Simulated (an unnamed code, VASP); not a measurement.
# Cross-check of AlCo between VASP and the unnamed code, part 2 of 2

One calculation is typed for both programs; each brings its own data sets. How far apart do they land? The cell is taken from a series of runs on this material, whose earlier steps may have relaxed, scaled, displaced or heated it; both programs get it as it stands.

VASP 6.6.1 and the unnamed code.

So far: The structure; VASP: zone-centre phonons, LDA.

## (3) the unnamed code: zone-centre phonons, LDA

Level of this step: the unnamed code beside VASP: Kohn-Sham DFT, plane waves, LDA (unnamed code).

The unnamed code runs on its PAW soft_1 files.

The same cell, functional (in two slightly different forms), mesh and smearing now go to the unnamed code, which takes its cutoff from its data sets.

File input.yaml:

```yaml
crystal:
  lattice:
    - [2.8262503361, 0.0, 0.0]
    - [0.0, 2.8262503361, 0.0]
    - [0.0, 0.0, 2.6816008429]
  atoms:
    - { symbol: Al, position: [0.0, 0.0, 0.0] }
    - { symbol: Co, position: [0.5, 0.5, 0.5] }
kpoints:
  mp_grid: { grid: [16, 16, 16] }
hamiltonian:
  xc: lda
  pseudopotentials: { kind: paw, paw: { folder: soft_1 }, xc_functional: pbe }
scf:
  occupations: { method: methfessel_paxton, width: 0.2 }
output:
  eigenvalues: true
phonons:
  method: dfpt
```

Started as:

```console
dft run input.yaml --threads 4 --pin off --max-ram 10240MiB --backend cpu --events-out ev --progress --plain --runs-dir out
```

Numbers of over 12 decimals in the logs are rounded to 6 here.

What it wrote:

```text
zone centre: on kpoints.mp_grid the ground state, and the responses unless they are solved on pairs of k-points, stand on 729 of the mesh's 4096 k-points, reduced under 8 symmetry operations, with k and −k counted as one. Each operation leaves every solved displacement unchanged or reverses it
Engine: dft, aarch64-unknown-linux-gnu
Pseudopotentials: kind: paw
Pseudopotential: Al, paw, valence charge 3, recommended cutoff 420 eV (normal), soft_1/Al.paw
Pseudopotential: Co, paw, valence charge 17, recommended cutoff 420 eV (normal), soft_1/Co.paw
Functional definition: SPW92
  exchange = slater_x
  correlation = pw_c
Crystal: 2 atoms, lattice volume = 21.420 Å³
Basis set: ecut = 420 eV, 421 PW (Γ), exchange–correlation on 40×40×36 points (8 copies of the dense FFT grid, shifted against one another)
Bands: 14, of which v1, the nominal top of the filled ones, is band 10 counted from 1 (9 counted from 0)
Symmetry: 16 space group operations
k-points: 729 of 4096 (irreducible under 8 space group operations)
Non-local potential: Al, projectors of the file, l = 0: 2, l = 1: 2, l = 2: 1
Non-local potential: Co, projectors of the file, l = 0: 3, l = 1: 2, l = 2: 3, l = 3: 1
PAW form: soft (Blöchl's): semilocal exchange-correlation on the pseudo side does not see the compensation charge
PAW frozen core: Al, regenerated for the run's functional, and the local potential with it (the file was generated under x = pbe(κ = 0.804, μ = 0.219515), c = pbe(β = 0.066725))
PAW frozen core: Co, regenerated for the run's functional, and the local potential with it (the file was generated under x = pbe(κ = 0.804, μ = 0.219515), c = pbe(β = 0.066725))
PAW one-centre angular grid: Al, 110 points (default); XC on 64 Gauss nodes
PAW one-centre angular grid: Co, 590 points (default); XC on 64 Gauss nodes
Initial density: superposition of atomic densities (chi_scale 0.1, normalization cell, long waves kept (reshape's long-wave potential 0.00 eV rms))
Initial wavefunctions: pseudopotential atomic-orbital guess
Functional: x = slater, c = lda
SCF iter   1: F=—  HF=-5577.213395 eV  |F-HF|=—  |Δ(HF+E_count)|=         —  Δρ=6.77e-2  dr2=8.73e-1  ethr=3.10e-3  ⟨swp⟩=4.1  Hψ=46571  notcnv=0
preconditioner: auto → none  [metal: Δε(μ)=0.006 eV  Ē_g=9.042 eV  σ=0.200 eV  W_gap=0.02  n_scr=6 (ndim 8)  ℏωp=27.8 eV  f_vac=0.000  D(μ)=0.98/eV (n_scr^D=6)  sad-step TF]
SCF iter   2: F=—  HF=-5577.173480 eV  |F-HF|=—  |Δ(HF+E_count)|=   3.99e-2  S|Δr|=    0.00e0  Δρ=7.69e-2  dr2=1.12e0  ethr=3.10e-3  ⟨swp⟩=1.1  Hψ=16083  notcnv=0
SCF iter   3: F=—  HF=-5576.976008 eV  |F-HF|=—  |Δ(HF+E_count)|=   1.97e-1  S|Δr|=    0.00e0  Δρ=1.55e-2  dr2=4.20e-2  ethr=3.10e-3  ⟨swp⟩=2.2  Hψ=14070  notcnv=0
SCF iter   4: F=—  HF=-5576.968274 eV  |F-HF|=—  |Δ(HF+E_count)|=   7.73e-3  S|Δr|=    0.00e0  Δρ=1.24e-3  dr2=2.49e-4  ethr=2.10e-4  ⟨swp⟩=1.1  Hψ=15739  notcnv=0  defer=17
SCF iter   5: F=—  HF=-5576.968263 eV  |F-HF|=—  |Δ(HF+E_count)|=   1.06e-5  S|Δr|=    0.00e0  Δρ=1.93e-4  dr2=6.39e-6  ethr=1.25e-6  ⟨swp⟩=2.3  Hψ=13933  notcnv=0  defer=17
SCF iter   6: F=—  HF=-5576.968256 eV  |F-HF|=—  |Δ(HF+E_count)|=   6.96e-6  S|Δr|=    0.00e0  Δρ=1.89e-5  dr2=2.53e-8  ethr=3.20e-8  ⟨swp⟩=2.1  Hψ=12741  notcnv=0  defer=17
SCF iter   7: F=—  HF=-5576.968256 eV  |F-HF|=—  |Δ(HF+E_count)|=   7.63e-7  S|Δr|=    0.00e0  Δρ=3.88e-6  dr2=2.18e-9  ethr=1.27e-10  ⟨swp⟩=2.2  Hψ=17019  notcnv=0  defer=17
SCF iter   8: F=—  HF=-5576.968256 eV  |F-HF|=—  |Δ(HF+E_count)|=  5.60e-10  S|Δr|=    0.00e0  Δρ=3.66e-7  dr2=2.74e-11  ethr=1.09e-11  ⟨swp⟩=2.3  Hψ=14451  notcnv=0  defer=17
SCF iter   9: F=-5576.968256 eV  HF=-5576.968256 eV  |F-HF|=9.09e-13  |Δ(HF+E_count)|=  6.37e-12  S|Δr|=    0.00e0  Δρ=1.29e-7  dr2=2.65e-12  ethr=1.00e-12  ⟨swp⟩=5.1  Hψ=41764  notcnv=0
SCF 1 converged in 9 iterations: F = -5576.968256 eV  dr2 = 2.65e-12
  greatest PAW one-centre occupation: 1.002 electrons in one spin orbital (limit 2), on the Co atom at site 1 (counted from 0), in its partial waves of l = 1
DFPT response loops at Γ: preconditioner auto → Kerker (q_TF=auto, 2.697 Å⁻¹) (partly filled bands, converged f_vac=0.000); β = 1.00, the filter's whole step (`scf.mixing.beta` (0.50) is not read by the response loops under this deck's `scf.mixing.preconditioner`; to damp them name `kerker` or `kerker_dos`, under which they read `scf.mixing.beta`, and type it under 1.00, their step now; both keys bind the ground state too); Broyden in place of MSR1
SCF converged after 9 iterations
Stability not checked: this state was not tested for a lower state beside it, because cold or Methfessel-Paxton smearing, or corrected tetrahedra, fill the levels in a way that the test cannot read (fill_not_monotonic; see scf.lower_state_search)
Free energy (F): -5576.968256 eV
Harris-Foulkes:  -5576.968256 eV  (|F-HF|=9.09e-13)
Internal energy: -5576.967142 eV  (E = F + TS)
E sigma→0 (E₀):  -5576.967977 eV
Entropy (-TS):   -0.001113 eV (-0.557 meV/atom)
Fermi energy:    15.472539 eV
Step filling:    the computed levels leave a gap of 0.0000 eV = 0.0 smearing widths at the electron count; against every level under it full and every level over it empty, smearing changes F+E_penalty+E_count by -0.072 meV and its σ→0 estimate by +0.207 meV
--- Per-component energies (eV) ---
  E_band       = -262.832302
  E_kinetic    = 325.568837
  E_local      = -3404.701719  (includes V_loc(G=0)·N_el)
  E_nonlocal   = 454.070538
  E_hartree    = 1542.208343
  E_xc         = -132.816498
  E_vxc        = -152.738119  (∫ρ·V_xc dr)
  E_paw        = -1959.131434  (= ΣΔE_a)
  E_vpaw       = -569.448634  (= ΣTr[D̂ρ^β])
  E_aug_tail   = -0.000019  (compensation charges beyond the density's cutoff)
  E_ewald      = -2402.639159
  E_core_change = 0.473968  (= ΣΔE_core)
  E_smearing   = -0.001113  (= −TS)
  E_closure    = -0.000000  (closes the sum)
  Σ components = -5576.968256   (vs F -5576.968256, Δ=0.00e0)
--- Band table (eV; the first three rows and the last of 729) ---
  k-point 0: bands = [... 6 lower, 12.1988, 14.4659, 14.7136, 14.7136, 21.1756, 21.1756, 23.2328, 24.4306]
  k-point 1: bands = [... 6 lower, 12.2077, 14.4725, 14.6560, 14.6560, 21.2967, 21.2967, 22.1650, 24.4204]
  k-point 2: bands = [... 6 lower, 12.2185, 14.4914, 14.4995, 14.4995, 20.5955, 21.6446, 21.6446, 24.3899]
  k-point 728: bands = [... 6 lower, 11.2340, 15.1661, 15.3871, 17.8450, 17.8450, 18.0693, 20.2751, 20.9320]
--- Phonons (Γ-DFPT): 4 representative perturbations + reference, on 729 of 4096 k-points (Σ response iterations 12) ---
  k mesh reduced under 8 symmetry operations, with k and −k counted as one. Each operation leaves every solved displacement unchanged or reverses it
  ASR residual: 6.225e-5 → 0.000e0 eV/Å²; symmetrization residual: 7.462e-7 eV/Å²
  ASR residual per site (eV/Å²): 3.24e-6 6.22e-5
  Γ frequencies (cm⁻¹): 0.00 0.00 0.00 354.08 356.02 356.02
  non-analytic LO–TO correction: not included (Born effective charges unavailable; polar crystals: no LO–TO splitting at Γ)
```

Elapsed: 18 s, on 4 threads of Arm Neoverse V2, shared host; peak memory 0.91 GiB.

Reading the cycles: dr2 is the Hartree energy of the density residual (eV), the measure of convergence; HF is the Harris–Foulkes estimate of the energy, which meets the free energy F at convergence.

## (4) Comparison

Known differences besides the potentials themselves: the two LDA forms differ slightly; the data sets hold 20 valence electrons in the unnamed code (on its PAW soft_1 files) and 12 in VASP; the cutoff is 420 eV in the unnamed code and 600 eV in VASP; VASP's log shows a relativistic correction to its local exchange, the unnamed code's none. Total energies have different zeros and are not compared.

Compared:

```tsv
quantity	unnamed code	VASP	difference
optical mode 1 (cm⁻¹)	354.1	356.0	-0.55 %
optical mode 2 to 3 (cm⁻¹)	356.0	358.5	-0.69 %
```

Modes are paired by rising frequency, not by their patterns, so a pair may set unlike modes beside each other; they are those without the splitting of longitudinal modes.

## (5) Results

```
r.m.s. difference of the optical zone-centre modes, each program's sorted by frequency (zone-centre phonons, LDA) : 2.3 cm⁻¹
difference in optical mode 2 to 3 (zone-centre phonons, LDA)                                                      : -0.7 %
```

The r.m.s. difference of the optical zone-centre modes, each program's sorted by frequency is 2.3 cm⁻¹ (zone-centre phonons, LDA). The data sets hold unlike numbers of valence electrons (20 in the unnamed code and 12 in VASP), so part of the differences may come from the potentials. Among the rows given in per cent, the largest difference of the zone-centre phonons, LDA pair is in optical mode 2 to 3, -0.7 %. How closely two codes agree says nothing of how well the functional describes the real material.

[Lines on the potential files, build, host, timing and source positions are cut from VASP's logs without a mark.]

[Logs are printed without paths, hosts, clocks, repeated set-up lines and the standing remarks that a program may print on its own settings, such as how far it seeks lower states.]

[Hosts, paths, dates, database ids (printed as entryN), source tags and the programs' standing remarks are cut or masked in the printed files.]

[VASP runs that did not converge can be left out without a line of their own.]
